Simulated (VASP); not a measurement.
# GaN (Cc) in VASP: single point with PBE

Aim: the single point of GaN with PBE.

Everything below comes from runs of VASP 6.6.1. Logs are shortened: lines on timing, memory, paths and dates and some standing lists are left out, and cuts for length are marked.

## (1) The cell of the first run

The structure is monoclinic, space group Cc (No. 9). Conventional cell: a = 3.395 Å, b = 5.114 Å, c = 5.026 Å, α = 90.00°, β = 94.01°, γ = 90.00°. Within 2.4 Å of Ga (site symmetry 1) lie 4 N at 1.81 to 2.02 Å. Within 2.4 Å of N (site symmetry 1) lie 4 Ga at 1.81 to 2.02 Å.

## (2) Single point, PBE (strained and its atoms moved)

Contents of INCAR:

```
PREC = Accurate ; ENCUT = 520
EDIFF = 1E-6 ; ISMEAR = 0
SIGMA = 0.02 ; LREAL = F
LASPH = T ; NELM = 100
ALGO = Normal ; ISIF = 2
LWAVE = F ; LCHARG = F
GGA = PE ; NBANDS = 26
```

Contents of KPOINTS:

```
regular mesh
0
Gamma
  12 12 6
```

Contents of POSCAR:

```
GaN
1.0
    3.0626258730     -0.1907999796     -0.0566993939
   -1.6965505659      2.9385061809      0.1133919969
   -0.0921097800      0.1595260800      5.0229534600
Ga N
2 2
Direct
    0.3233755872      0.6610054845     -0.0025058174
    0.6766244128      0.3376298973      0.4974941826
    0.3429637253      0.6721641718      0.3775058174
    0.6570362747      0.3292004465      0.8775058174
```

Potentials or basis: VASP PAW PBE potentials, release 64 (Ga_d, N).

The run is started by

```sh
> cat potpaw_PBE.64/Ga_d/POTCAR potpaw_PBE.64/N/POTCAR > POTCAR
> mpirun -np 1 vasp_std > vasp.out
```

OUTCAR:

```text
PREC = Accurate
   ENCUT = 520
   EDIFF = 1E-6
   ISMEAR = 0
   LREAL = F
   LASPH = T
   NELM = 100
   ISIF = 2
   GGA = PE

 ion  position               nearest neighbor table
   1  0.323  0.661  0.997-   4 1.81   3 1.91   4 1.96   4 2.02
   2  0.677  0.338  0.497-   3 1.81   4 1.91   3 1.96   3 2.02
   3  0.343  0.672  0.378-   2 1.81   1 1.91   2 1.96   2 2.02
   4  0.657  0.329  0.878-   1 1.81   2 1.91   1 1.96   1 2.02

  LATTYP: Found a base centered monoclinic cell.
 ALAT       =     3.3949904481
 B/A-ratio  =     1.5062843082
 C/A-ratio  =     1.4805137669
 COS(beta)  =    -0.0700056262

  Lattice vectors:

 A1 = (  -1.3660753071,  -2.7477062013,  -0.0566926030)
 A2 = (   3.0626258730,  -0.1907999796,  -0.0566993939)
 A3 = (  -0.0921097800,   0.1595260800,   5.0229534600)

Analysis of symmetry for initial positions (statically):
=====================================================================
 Subroutine PRICEL returns:
 Original cell was already a primitive cell.

 Routine SETGRP: Setting up the symmetry group for a
 base centered monoclinic supercell.

 Subroutine GETGRP returns: Found  2 space group operations
 (whereof  1 operations were pure point group operations)
 out of a pool of  4 trial point group operations.

The static configuration has the point symmetry C_1 .
 The point group associated with its full space group is C_1h.

Analysis of symmetry for dynamics (positions and initial velocities):
=====================================================================
 Subroutine PRICEL returns:
 Original cell was already a primitive cell.

 Routine SETGRP: Setting up the symmetry group for a
 base centered monoclinic supercell.

 Subroutine GETGRP returns: Found  2 space group operations
 (whereof  1 operations were pure point group operations)
 out of a pool of  4 trial point group operations.

The dynamic configuration has the point symmetry C_1 .
 The point group associated with its full space group is C_1h.

 Subroutine INISYM returns: Found  2 space group operations
 (whereof  1 operations are pure point group operations),
 and found     1 'primitive' translations

----------------------------------------------------------------------------------------

                                     Primitive cell

  volume of cell :      43.5249

  direct lattice vectors                    reciprocal lattice vectors
     3.062625873 -0.190799980 -0.056699394     0.338699786  0.195548766  0.000000485
    -1.696550566  2.938506181  0.113391997     0.021811270  0.353319306 -0.010821246
    -0.092109780  0.159526080  5.022953460     0.003330879 -0.005768735  0.199330350

  length of vectors
     3.069087273  3.394990448  5.026330097     0.391097002  0.354157257  0.199441624

  position of ions in fractional coordinates (direct lattice)
     0.323375587  0.661005485  0.997494183
     0.676624413  0.337629897  0.497494183
     0.342963725  0.672164172  0.377505817
     0.657036275  0.329200447  0.877505817

  ion indices of the primitive-cell ions
   primitive index   ion index
                 1           1
                 2           2
                 3           3
                 4           4

----------------------------------------------------------------------------------------

 KPOINTS: regular mesh

Automatic generation of k-mesh.
 Grid dimensions read from file:
 generate k-points for:   12   12    6

 Generating k-lattice:

  Cartesian coordinates                     Fractional coordinates (reciprocal lattice)
     0.028224982  0.016295731  0.000000040     0.083333333 -0.000000000 -0.000000000
     0.001817606  0.029443275 -0.000901770    -0.000000000  0.083333333  0.000000000
     0.000555146 -0.000961456  0.033221725     0.000000000  0.000000000  0.166666667

  Length of vectors
     0.032591417  0.029513105  0.033240271

  Shift w.r.t. Gamma in fractional coordinates (k-lattice)
     0.000000000  0.000000000  0.000000000

 Subroutine IBZKPT returns following result:
 ===========================================

 Found    242 irreducible k-points:

 Following reciprocal coordinates:
            Coordinates               Weight
  0.000000  0.000000  0.000000      1.000000
  0.083333 -0.000000 -0.000000      2.000000
  0.166667 -0.000000  0.000000      2.000000
  0.250000  0.000000  0.000000      2.000000
  0.333333 -0.000000  0.000000      2.000000
  0.416667  0.000000  0.000000      2.000000
[... 16 lines left out ...]
  0.166667  0.250000  0.000000      4.000000
  0.250000  0.250000  0.000000      4.000000
 [... further k-points ...]
   k-points           NKPTS =    242   k-points in BZ     NKDIM =    242   number of bands    NBANDS=     26
   number of dos      NEDOS =    301   number of ions     NIONS =      4
   total plane-waves  NPLWV =  26880
   dimension x,y,z NGX =    24 NGY =   28 NGZ =   40
   dimension x,y,z NGXF=    48 NGYF=   56 NGZF=   80
   ions per type =               2   2
   NGX,Y,Z   is equivalent  to a cutoff of  13.00, 13.71, 13.23 a.u.
   NGXF,Y,Z  is equivalent  to a cutoff of  26.00, 27.42, 26.46 a.u.
 SYSTEM =  unknown system
   PREC   = accura    normal or accurate (medium, high low for compatibility)
   ISTART =      0    job   : 0-new  1-cont  2-samecut
   ICHARG =      2    charge: 1-file 2-atom 10-const
   ISPIN  =      1    spin polarized calculation?
   LNONCOLLINEAR =      F non collinear calculations
   LSORBIT =      F    spin-orbit coupling
   LASPH  =      T    aspherical Exc in radial PAW
   ENCUT  =  520.0 eV  38.22 Ry    6.18 a.u.   5.71  6.31  9.35*2*pi/ulx,y,z
   NELM   =    100;   NELMIN=  2; NELMDL= -5     # of ELM steps
   EDIFF  = 0.1E-05   stopping-criterion for ELM
   LREAL  =      F    real-space projection
   EDIFFG = 0.1E-04   stopping-criterion for IOM
   NSW    =      0    number of steps for IOM
   IBRION =     -1    ionic relax: 0-MD 1-quasi-New 2-CG
   NFREE  =      0    steps in history (QN), initial steepest desc. (CG)
   ISIF   =      2    stress and relaxation
   ISYM   =      2    0-nonsym 1-usesym 2-fastsym
   POTIM  = 0.5000    time-step for ionic-motion
   TEBEG  =    0.0;   TEEND  =   0.0 temperature during run
   PSTRESS=    0.0 pullay stress
   NELECT =      36.0000    total number of electrons
   NUPDOWN=      -1.0000    fix difference up-down
   EMIN   =  10.00;   EMAX   =-10.00  energy-range for DOS
   EFERMI =   0.00;   METHOD = LEGACY
   ISMEAR =     0;   SIGMA  =   0.02  broadening in eV -4-tet -1-fermi 0-gaus
   EFERMI_NEDOS =   21; number of points for ismear=-14 and -15
   IALGO  =     38    algorithm
   IMIX   =      4    mixing-type and parameters
     AMIX     =   0.40;   BMIX     =  1.00
     AMIX_MAG =   1.60;   BMIX_MAG =  1.00
  volume/ion in A,a.u.               =      10.88        73.43
  Fermi-wavevector in a.u.,A,eV,Ry     =   1.536725  2.903990 32.130494  2.361525
  Thomas-Fermi vector in A             =   2.643334
   LORBIT       =      0    0 simple, 1 ext, 2 COOP (PROOUT), +10 PAW based schemes
   GGA     = PE    functional components
   LHFCALC =     F    Hartree Fock is set to
   AEXX    =    0.0000 exact exchange contribution
   IVDW    =     0    specifies the selected vdW correction
   LEPSILON=     F    determine dielectric tensor
   LRPA    =     F    only Hartree local field effects (RPA)
 non-spin polarized calculation
 Gauss-broadening in eV      SIGMA  =   0.02
  energy-cutoff  :      520.00
  volume of cell :       43.52
 maximum number of plane-waves:      1189
   NGX = 11   NGY = 13   NGZ = 19

 number of electron      36.0000001 magnetization

 Free energy of the ion-electron system (eV)
  ---------------------------------------------------
  ext. energy  EPLUGINS =         0.00000000
  ---------------------------------------------------
  free energy    TOTEN  =       -23.62790215 eV

  energy without entropy =      -23.62790215  energy(sigma->0) =      -23.62790215

 E-fermi :   6.1171     XC(G=0): -11.9361

 val. band max:        6.0241417809   @ k =   0.0000   0.0000   0.0000
 cond. band min:       7.9260252464   @ k =   0.0000   0.0000   0.0000
 fundamental gap:      1.9018834655
 Fermi energy:         6.1171363986

 k-point     1 :       0.0000    0.0000    0.0000
  band No.  band energies     occupation
      1     -10.6034      2.00000
      2      -9.5222      2.00000
      3      -7.7025      2.00000
      4      -7.6574      2.00000
      5      -7.6383      2.00000
      6      -7.6031      2.00000
[... 18 lines left out ...]
     25      17.7976      0.00000
     26      19.2625      0.00000

 k-point     2 :       0.0833   -0.0000   -0.0000
  band No.  band energies     occupation
      1     -10.5177      2.00000
      2      -9.4986      2.00000
      3      -7.6883      2.00000
      4      -7.6475      2.00000
      5      -7.6155      2.00000
      6      -7.5847      2.00000
[... 18 lines left out ...]
     25      17.3447      0.00000
     26      18.7982      0.00000

 k-point     3 :       0.1667   -0.0000    0.0000
  band No.  band energies     occupation
      1     -10.2838      2.00000
      2      -9.4418      2.00000
      3      -7.6476      2.00000
      4      -7.6079      2.00000
      5      -7.5586      2.00000
      6      -7.5343      2.00000
[... 18 lines left out ...]
     25      17.6886      0.00000
     26      18.4154      0.00000

 k-point     4 :       0.2500    0.0000    0.0000
  band No.  band energies     occupation
      1      -9.9746      2.00000
      2      -9.3826      2.00000
      3      -7.5984      2.00000
      4      -7.5547      2.00000
      5      -7.5389      2.00000
      6      -7.4650      2.00000
[... 18 lines left out ...]
     25      17.9136      0.00000
     26      18.1959      0.00000
[... 496 lines left out ...]
      1      -9.8958      2.00000
      2      -9.3762      2.00000
      3      -7.6261      2.00000
      4      -7.5870      2.00000
      5      -7.4696      2.00000
      6      -7.4433      2.00000
[... 18 lines left out ...]
     25      17.8868      0.00000
     26      19.6319      0.00000

 k-point    23 :       0.1667    0.2500    0.0000
  band No.  band energies     occupation
      1      -9.6871      2.00000
      2      -9.3505      2.00000
      3      -7.6167      2.00000
      4      -7.5642      2.00000
      5      -7.4547      2.00000
      6      -7.4434      2.00000
[... 18 lines left out ...]
     25      17.4545      0.00000
     26      20.3152      0.00000

 k-point    24 :       0.2500    0.2500    0.0000
  band No.  band energies     occupation
      1      -9.5266      2.00000
      2      -9.3457      2.00000
      3      -7.6363      2.00000
      4      -7.5119      2.00000
      5      -7.4728      2.00000
      6      -7.4209      2.00000
[... 18 lines left out ...]
     25      17.2205      0.00000
     26      20.0034      0.00000

 [... further k-points ...]

------------------------ aborting loop because EDIFF is reached ----------------------------------------

  FORCE on cell =-STRESS in cart. coord.  units (eV):
  Direction    XX          YY          ZZ          XY          YZ          ZX
  --------------------------------------------------------------------------------------
  -------------------------------------------------------------------------------------
  Total        7.7199733      1.3713543      6.0752615      5.4980529     -1.8580682      1.0727318
  in kB      284.1764689     50.4803054    223.6337199    202.3863539    -68.3965153     39.4878497
  external PRESSURE =     186.0968314 kB  Pullay stress =       0.0000000 kB

 VOLUME and BASIS-vectors are now :
 -----------------------------------------------------------------------------
  energy-cutoff  :      520.00
  volume of cell :       43.52
      direct lattice vectors                 reciprocal lattice vectors
     3.062625873 -0.190799980 -0.056699394     0.338699786  0.195548766  0.000000485
    -1.696550566  2.938506181  0.113391997     0.021811270  0.353319306 -0.010821246
    -0.092109780  0.159526080  5.022953460     0.003330879 -0.005768735  0.199330350

 POSITION                                       TOTAL-FORCE (eV/Angst)
 -----------------------------------------------------------------------------------
     -0.22293      2.03979      5.06698         1.666821      0.750497      0.186716
      1.45362      0.94239      2.49881        -1.483362     -1.068258      0.186721
     -0.12476      1.96994      1.95297         1.530218      1.095310     -0.186721
      1.37292      0.98198      4.40775        -1.713677     -0.777549     -0.186716
 -----------------------------------------------------------------------------------
    total drift:                               -0.000134      0.000245      0.000056

  FREE ENERGIE OF THE ION-ELECTRON SYSTEM (eV)
  ---------------------------------------------------
  free  energy   TOTEN  =       -23.6279021510 eV

  energy  without entropy=      -23.6279021510  energy(sigma->0) =      -23.62790215
```

It took 6.6 min on 1 thread of AMD EPYC 7R13, shared host; peak memory 0.31 GiB.

Results:

| Quantity | Value |
| --- | --- |
| Free energy | -23.6279 eV |
| Pressure | 18.6 GPa |
| Largest force | 1.891 eV/Å |
| Band gap on the k mesh | 1.90 eV, direct |

Forces on the atoms (eV/Å):
```
Ga   1.667  0.750  0.187
Ga  -1.483 -1.068  0.187
N    1.530  1.095 -0.187
N   -1.714 -0.778 -0.187
```

Caveat: the cell differs from its parent crystal (strained and its atoms moved); forces of over 1 eV/Å act on the atoms, so gaps and moduli don't describe the material at rest.
